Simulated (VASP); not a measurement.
# MnS in VASP: single point with r2SCAN+U

Aim: the single point of MnS with r2SCAN+U.

All numbers are computed with VASP 6.6.1; they aren't measurements. Logs are shortened: lines on timing, memory, paths and dates and some standing lists are left out, and cuts for length are marked.

## (1) The cell of the first run

The typed cell holds 8 atoms: a = 3.954 Å, b = 7.907 Å, c = 6.343 Å, α = 90.00°, β = 90.00°, γ = 120.00°.

## (2) Single point, r2SCAN+U, collinear spin, antiferromagnetic start

File POSCAR:

```
MnS
1.0
    3.9535769233      0.0000000000      0.0000000000
   -3.9535769234      6.8477961028      0.0000000000
    0.0000000000      0.0000000000      6.3425288600
Mn S
4 4
Direct
    0.3333333300      0.3333333350      0.9988446700
    0.3333333300      0.8333333350      0.9988446700
    0.6666666700      0.1666666650      0.4988614400
    0.6666666700      0.6666666650      0.4988614400
    0.6666666700      0.1666666650      0.1261543000
    0.6666666700      0.6666666650      0.1261543000
    0.3333333300      0.3333333350      0.6261406000
    0.3333333300      0.8333333350      0.6261406000
```

File INCAR.step1:

```
SYSTEM = MnS
PREC     = Accurate       ! precision mode
ENCUT    = 520            ! plane-wave cutoff, eV
ISMEAR   = -1             ! smearing method
SIGMA    = 0.1            ! smearing width, eV
LREAL    = .FALSE.        ! projectors in reciprocal space
LASPH    = .TRUE.         ! aspherical terms in the spheres
NELM     = 150            ! most SCF steps
ISPIN    = 2              ! spin polarisation
MAGMOM   = 4.66 -4.66 -4.66 4.66 0 0 0 0 ! initial moments
LMAXMIX  = 4              ! l up to which the mixer works
LDAU     = .TRUE.         ! DFT+U
LDAUTYPE = 2            
LDAUL    = 2 -1           ! shell
LDAUU    = 2 0            ! U, eV
LDAUJ    = 0 0          
NBANDS   = 52             ! bands
GGA      = PE             ! functional
ALGO     = Normal         ! electronic algorithm
EDIFF    = 1E-4           ! SCF threshold, eV
LWAVE    = .TRUE.         ! write WAVECAR
LCHARG   = .FALSE.        ! write CHGCAR
KPAR     = 4
```

File INCAR.step2:

```
SYSTEM = MnS
PREC     = Accurate       ! precision mode
ENCUT    = 520            ! plane-wave cutoff, eV
EDIFF    = 1E-7           ! SCF threshold, eV
ISMEAR   = -1             ! smearing method
SIGMA    = 0.1            ! smearing width, eV
LREAL    = .FALSE.        ! projectors in reciprocal space
LASPH    = .TRUE.         ! aspherical terms in the spheres
NELM     = 150            ! most SCF steps
ALGO     = Normal         ! electronic algorithm
ISIF     = 2              ! what is computed and relaxed
LWAVE    = .FALSE.        ! write WAVECAR
LCHARG   = .TRUE.         ! write CHGCAR
ISPIN    = 2              ! spin polarisation
MAGMOM   = 4.66 -4.66 -4.66 4.66 0 0 0 0 ! initial moments
LORBIT   = 11             ! projections on sites
LMAXMIX  = 4              ! l up to which the mixer works
LDAU     = .TRUE.         ! DFT+U
LDAUTYPE = 2            
LDAUL    = 2 -1           ! shell
LDAUU    = 2 0            ! U, eV
LDAUJ    = 0 0          
LDAUPRINT= 1            
METAGGA  = R2SCAN         ! meta-GGA
LMIXTAU  = .TRUE.       
LVHAR    = .TRUE.       
NBANDS   = 52             ! bands
ISTART   = 1            
KPAR     = 4
```

File KPOINTS:

```
regular mesh
0
G
  8 4 4
  0 0 0
```

Potentials or basis: VASP PAW PBE potentials, release 64 (Mn_pv, S).

On the command line:

```bash
$ cat potpaw_PBE.64/Mn_pv/POTCAR potpaw_PBE.64/S/POTCAR > POTCAR
$ cp INCAR.step1 INCAR
$ mpirun -np 4 vasp_std > vasp.out
$ cp INCAR.step2 INCAR
$ mpirun -np 4 vasp_std > vasp.out
```

OUTCAR:

```text
SYSTEM = MnS
   PREC = Accurate
   ENCUT = 520
   EDIFF = 1E-7
   ISMEAR = -1
   LREAL = .FALSE.
   LASPH = .TRUE.
   NELM = 150
   ISIF = 2
   ISPIN = 2
   LORBIT = 11
   METAGGA = R2SCAN
   ISTART = 1

 ion  position               nearest neighbor table
   1  0.333  0.333  0.999-   7 2.36   5 2.42   6 2.42   5 2.42
   2  0.333  0.833  0.999-   8 2.36   6 2.42   5 2.42   6 2.42
   3  0.667  0.167  0.499-   5 2.36   7 2.42   8 2.42   7 2.42
   4  0.667  0.667  0.499-   6 2.36   8 2.42   7 2.42   8 2.42
   5  0.667  0.167  0.126-   3 2.36   1 2.42   2 2.42   1 2.42
   6  0.667  0.667  0.126-   4 2.36   2 2.42   1 2.42   2 2.42
   7  0.333  0.333  0.626-   1 2.36   3 2.42   4 2.42   3 2.42
   8  0.333  0.833  0.626-   2 2.36   4 2.42   3 2.42   4 2.42

  LATTYP: Found a simple orthorhombic cell.
 ALAT       =     3.9535769233
 B/A-ratio  =     1.6042507792
 C/A-ratio  =     1.7320508076

  Lattice vectors:

 A1 = (  -3.9535769233,   0.0000000000,   0.0000000000)
 A2 = (   0.0000000000,   0.0000000000,   6.3425288600)
 A3 = (  -0.0000000001,   6.8477961028,   0.0000000000)

Analysis of symmetry for initial positions (statically):
=====================================================================
 Subroutine PRICEL returns following result:

  LATTYP: Found a hexagonal cell.
 ALAT       =     3.9535769233
 C/A-ratio  =     1.6042507792
[... 12 lines left out ...]
 Subroutine GETGRP returns: Found  2 space group operations
 (whereof  2 operations were pure point group operations)
 out of a pool of  8 trial point group operations.

The static configuration has the point symmetry C_1h.

Analysis of symmetry for dynamics (positions and initial velocities):
=====================================================================
 Subroutine PRICEL returns following result:

  LATTYP: Found a hexagonal cell.
 ALAT       =     3.9535769233
 C/A-ratio  =     1.6042507792
[... 12 lines left out ...]
 Subroutine GETGRP returns: Found  2 space group operations
 (whereof  2 operations were pure point group operations)
 out of a pool of  8 trial point group operations.

The dynamic configuration has the point symmetry C_1h.

Analysis of structural, dynamic, and magnetic symmetry:
=====================================================================
 Subroutine PRICEL returns following result:

  LATTYP: Found a hexagonal cell.
 ALAT       =     3.9535769233
 C/A-ratio  =     1.6042507792
[... 12 lines left out ...]
 Subroutine GETGRP returns: Found  2 space group operations
 (whereof  2 operations were pure point group operations)
 out of a pool of  8 trial point group operations.

The overall configuration has the point symmetry C_1h.

 Subroutine INISYM returns: Found  2 space group operations
 (whereof  2 operations are pure point group operations),
 and found     2 'primitive' translations

----------------------------------------------------------------------------------------

                                     Primitive cell

  volume of cell :      85.8566

  direct lattice vectors                    reciprocal lattice vectors
     3.953576923  0.000000000  0.000000000     0.252935511  0.146032385  0.000000000
    -1.976788462  3.423898051  0.000000000     0.000000000  0.292064771  0.000000000
     0.000000000  0.000000000  6.342528860     0.000000000  0.000000000  0.157665818

  length of vectors
     3.953576923  3.953576923  6.342528860     0.292064771  0.292064771  0.157665818

  position of ions in fractional coordinates (direct lattice)
     0.333333330  0.666666670  0.998844670
     0.666666670  0.333333330  0.498861440
     0.666666670  0.333333330  0.126154300
     0.333333330  0.666666670  0.626140600

[... 89 lines left out ...]
   NELECT =      76.0000    total number of electrons
   NUPDOWN=      -1.0000    fix difference up-down
   EMIN   =  10.00;   EMAX   =-10.00  energy-range for DOS
   EFERMI =   0.00;   METHOD = LEGACY
   ISMEAR =    -1;   SIGMA  =   0.10  broadening in eV -4-tet -1-fermi 0-gaus
   EFERMI_NEDOS =   21; number of points for ismear=-14 and -15
   IALGO  =     38    algorithm
   IMIX   =      4    mixing-type and parameters
     AMIX     =   0.40;   BMIX     =  1.00
     AMIX_MAG =   1.60;   BMIX_MAG =  1.00
  volume/ion in A,a.u.               =      21.46       144.85
  Fermi-wavevector in a.u.,A,eV,Ry     =   1.247608  2.357638 21.177824  1.556526
  Thomas-Fermi vector in A             =   2.381733
   LORBIT       =     11    0 simple, 1 ext, 2 COOP (PROOUT), +10 PAW based schemes
 LDA+U is selected, type is set to LDAUTYPE =  2
   angular momentum for each species LDAUL =     2   -1
   U (eV)           for each species LDAUU =   2.0  0.0
   J (eV)           for each species LDAUJ =   0.0  0.0
   METAGGA = R2SCAN    functional components
   LHFCALC =     F    Hartree Fock is set to
   AEXX    =    0.0000 exact exchange contribution
   IVDW    =     0    specifies the selected vdW correction
   LEPSILON=     F    determine dielectric tensor
   LRPA    =     F    only Hartree local field effects (RPA)
 spin polarized calculation
  energy-cutoff  :      520.00
  volume of cell :      171.71
 maximum number of plane-waves:      4672
 NGX is ok and might be reduce to    30
   NGX = 15   NGY = 29   NGZ = 23

 number of electron      75.9999971 magnetization       0.0000000

atom =   1  type =  1  l = 2

 onsite density matrix

spin component  1
[... 116 lines left out ...]
  o =  0.0219  v =  0.0000  0.0000  0.0000  0.0000  0.0000  0.0000 -0.8063  0.0330 -0.0000  0.5906      0.0000  0.0000  0.0000  0.0000  0.0000  0.0000  0.0000  0.0000  0.0000  0.0000
  o =  0.0251  v =  0.0000  0.0000  0.0000  0.0000  0.0000  0.5955  0.0000 -0.0000 -0.8034 -0.0000      0.0000  0.0000  0.0000  0.0000  0.0000  0.0000  0.0000  0.0000  0.0000  0.0000
  o =  0.0708  v =  0.0000  0.0000  0.0000  0.0000  0.0000  0.8034  0.0000 -0.0000  0.5955  0.0000      0.0000  0.0000  0.0000  0.0000  0.0000  0.0000  0.0000  0.0000  0.0000  0.0000
  o =  0.0734  v =  0.0000  0.0000  0.0000  0.0000  0.0000 -0.0000  0.5883  0.1478 -0.0000  0.7950      0.0000  0.0000  0.0000  0.0000  0.0000  0.0000  0.0000  0.0000  0.0000  0.0000
  o =  0.0789  v =  0.0000  0.0000  0.0000  0.0000  0.0000 -0.0000  0.0610 -0.9885 -0.0000  0.1386      0.0000  0.0000  0.0000  0.0000  0.0000  0.0000  0.0000  0.0000  0.0000  0.0000
  o =  0.9281  v =  0.0000 -0.6148  0.1156 -0.0000 -0.7801  0.0000  0.0000  0.0000  0.0000  0.0000      0.0000  0.0000  0.0000  0.0000  0.0000  0.0000  0.0000  0.0000  0.0000  0.0000
  o =  0.9284  v =  0.4890  0.0000 -0.0000 -0.8723  0.0000  0.0000  0.0000  0.0000  0.0000  0.0000      0.0000  0.0000  0.0000  0.0000  0.0000  0.0000  0.0000  0.0000  0.0000  0.0000
  o =  0.9293  v = -0.0000 -0.7319 -0.4521  0.0000  0.5098  0.0000  0.0000  0.0000  0.0000  0.0000      0.0000  0.0000  0.0000  0.0000  0.0000  0.0000  0.0000  0.0000  0.0000  0.0000
  o =  0.9308  v = -0.8723 -0.0000  0.0000 -0.4890  0.0000  0.0000  0.0000  0.0000  0.0000  0.0000      0.0000  0.0000  0.0000  0.0000  0.0000  0.0000  0.0000  0.0000  0.0000  0.0000
  o =  0.9310  v = -0.0000  0.2938 -0.8844 -0.0000 -0.3626  0.0000  0.0000  0.0000  0.0000  0.0000      0.0000  0.0000  0.0000  0.0000  0.0000  0.0000  0.0000  0.0000  0.0000  0.0000

 number of electron      75.9999971 magnetization      -0.0000000

 Free energy of the ion-electron system (eV)
  ---------------------------------------------------
  ext. energy  EPLUGINS =         0.00000000
  ---------------------------------------------------
  free energy    TOTEN  =       -97.68551930 eV

  energy without entropy =      -97.68551913  energy(sigma->0) =      -97.68551922

 E-fermi :   4.8100     XC(G=0):  -9.9706

 val. band max:        3.2358625955   @ k =   0.0000   0.5000   0.0000
 cond. band min:       6.3586674530   @ k =   0.5000   0.0000   0.0000
 fundamental gap:      3.1228048575
 Fermi energy:         4.8100465653

 spin component 1

 k-point     1 :       0.0000    0.0000    0.0000
  band No.  band energies     occupation
      1     -48.4727      1.00000
      2     -48.4720      1.00000
      3     -48.4630      1.00000
      4     -48.4629      1.00000
      5     -48.4611      1.00000
      6     -48.4598      1.00000
[... 2537 lines left out ...]
     49       8.5733      0.00000
     50       9.0297      0.00000

 [... further k-points ...]

 [bands above 50 left out]

------------------------ aborting loop because EDIFF is reached ----------------------------------------

  FORCE on cell =-STRESS in cart. coord.  units (eV):
  Direction    XX          YY          ZZ          XY          YZ          ZX
  --------------------------------------------------------------------------------------
  -------------------------------------------------------------------------------------
  Total        2.3410012      1.9019656      5.4867781     -0.0000000     -0.0000744      0.0000000
  in kB       21.8428222     17.7463801     51.1946426     -0.0000000     -0.0006945      0.0000000
  external PRESSURE =      30.2612817 kB  Pullay stress =       0.0000000 kB

 VOLUME and BASIS-vectors are now :
 -----------------------------------------------------------------------------
  energy-cutoff  :      520.00
  volume of cell :      171.71
      direct lattice vectors                 reciprocal lattice vectors
     3.953576923  0.000000000  0.000000000     0.252935511  0.146032385  0.000000000
    -3.953576923  6.847796103  0.000000000     0.000000000  0.146032385  0.000000000
     0.000000000  0.000000000  6.342528860     0.000000000  0.000000000  0.157665818

 POSITION                                       TOTAL-FORCE (eV/Angst)
 -----------------------------------------------------------------------------------
     -0.00000      2.28260      6.33520        -0.000000      0.001562      0.305871
     -1.97679      5.70650      6.33520        -0.000000      0.001562      0.305871
      1.97679      1.14130      3.16404         0.000000     -0.001567      0.305032
      0.00000      4.56520      3.16404         0.000000     -0.001567      0.305032
      1.97679      1.14130      0.80014         0.000000     -0.022335     -0.305743
      0.00000      4.56520      0.80014         0.000000     -0.022335     -0.305743
     -0.00000      2.28260      3.97131        -0.000000      0.022340     -0.305160
     -1.97679      5.70650      3.97131        -0.000000      0.022340     -0.305160
 -----------------------------------------------------------------------------------
    total drift:                                0.000001      0.000020     -0.046301

  FREE ENERGIE OF THE ION-ELECTRON SYSTEM (eV)
  ---------------------------------------------------
  free  energy   TOTEN  =       -97.6855193005 eV

  energy  without entropy=      -97.6855191324  energy(sigma->0) =      -97.68551922

 total charge

# of ion       s       p       d       tot
------------------------------------------
    1        0.275   6.215   4.899  11.389
    2        0.275   6.215   4.899  11.389
    3        0.275   6.215   4.899  11.389
    4        0.275   6.215   4.899  11.389
    5        1.301   2.516   0.000   3.817
    6        1.301   2.516   0.000   3.817
    7        1.301   2.516   0.000   3.817
    8        1.301   2.516   0.000   3.817
--------------------------------------------------
tot          6.304  34.922  19.596  60.822

 magnetization (x)

# of ion       s       p       d       tot
------------------------------------------
    1        0.030   0.046   4.369   4.446
    2       -0.030  -0.046  -4.369  -4.446
    3       -0.030  -0.046  -4.369  -4.446
    4        0.030   0.046   4.369   4.446
    5        0.001   0.001   0.000   0.002
    6       -0.001  -0.001   0.000  -0.002
    7       -0.001  -0.001   0.000  -0.002
    8        0.001   0.001   0.000   0.002
--------------------------------------------------
tot          0.000   0.000   0.000   0.000
```

It took 7.3 min on 4 MPI ranks of Intel Xeon 6975P-C (Granite Rapids), shared host; peak memory 0.75 GiB.

Results:

| Property | Result |
| --- | --- |
| Free energy | -97.6855 eV |
| Pressure | 3.0 GPa |
| Largest force | 0.307 eV/Å |
| Band gap on the k mesh | 3.12 eV |
| Net moment | 0.00 μB per cell |
| Site moments | Mn +4.45, -4.45 (each value once); S +0.00, -0.00 (each value once) μB |
| Valence electrons inside the program's atomic spheres | Mn 11.39; S 3.82 |

Forces in eV/Å, atoms in the order of the input:
```
Mn   0.000  0.002  0.306
Mn   0.000  0.002  0.306
Mn   0.000 -0.002  0.305
Mn   0.000 -0.002  0.305
S    0.000 -0.022 -0.306
S    0.000 -0.022 -0.306
S    0.000  0.022 -0.305
S    0.000  0.022 -0.305
```

Levels at points of the mesh, in eV from the valence-band top:
Spin up:
```csv
k point,band 36,band 37,band 38,band 39,band 40,band 41
"(0.00, 0.00, 0.00)",-0.23,-0.15,-0.06,3.19,3.30,3.88
"(0.50, 0.00, 0.00)",-1.14,-0.93,-0.17,3.12,3.21,3.37
"(0.00, 0.50, 0.00)",-0.31,-0.20,0.00,3.58,3.92,3.99
"(0.50, 0.50, 0.00)",-1.42,-0.75,-0.68,3.41,3.56,3.57
"(0.00, 0.00, 0.50)",-0.30,-0.12,-0.12,3.72,3.72,3.96
"(0.50, 0.00, 0.50)",-0.97,-0.56,-0.56,3.36,3.36,3.71
"(0.00, 0.50, 0.50)",-0.46,-0.16,-0.16,3.79,3.79,4.11
"(0.50, 0.50, 0.50)",-1.44,-0.56,-0.56,3.44,3.45,3.81
```
Spin down:
```csv
k point,band 36,band 37,band 38,band 39,band 40,band 41
"(0.00, 0.00, 0.00)",-0.23,-0.15,-0.06,3.19,3.30,3.88
"(0.50, 0.00, 0.00)",-1.14,-0.93,-0.17,3.12,3.21,3.37
"(0.00, 0.50, 0.00)",-0.31,-0.20,0.00,3.58,3.92,3.99
"(0.50, 0.50, 0.00)",-1.42,-0.75,-0.68,3.41,3.56,3.57
"(0.00, 0.00, 0.50)",-0.30,-0.12,-0.12,3.72,3.72,3.96
"(0.50, 0.00, 0.50)",-0.97,-0.56,-0.56,3.36,3.36,3.71
"(0.00, 0.50, 0.50)",-0.46,-0.16,-0.16,3.79,3.79,4.11
"(0.50, 0.50, 0.50)",-1.44,-0.56,-0.56,3.44,3.45,3.81
```

Eigenvalues of the final occupation matrices:
| site | spin | trace | eigenvalues |
| --- | --- | --- | --- |
| site 1 d | 1 | 4.65 | 0.93 0.93 0.93 0.93 0.93 |
| site 1 d | 2 | 0.27 | 0.02 0.03 0.07 0.07 0.08 |
| site 2 d | 1 | 0.27 | 0.02 0.03 0.07 0.07 0.08 |
| site 2 d | 2 | 4.65 | 0.93 0.93 0.93 0.93 0.93 |
| site 3 d | 1 | 0.27 | 0.02 0.03 0.07 0.07 0.08 |
| site 3 d | 2 | 4.65 | 0.93 0.93 0.93 0.93 0.93 |
| site 4 d | 1 | 4.65 | 0.93 0.93 0.93 0.93 0.93 |
| site 4 d | 2 | 0.27 | 0.02 0.03 0.07 0.07 0.08 |

Caveat: the cell stands under pressure; the PAW data sets were made with another functional, which shifts forces and pressure a little.
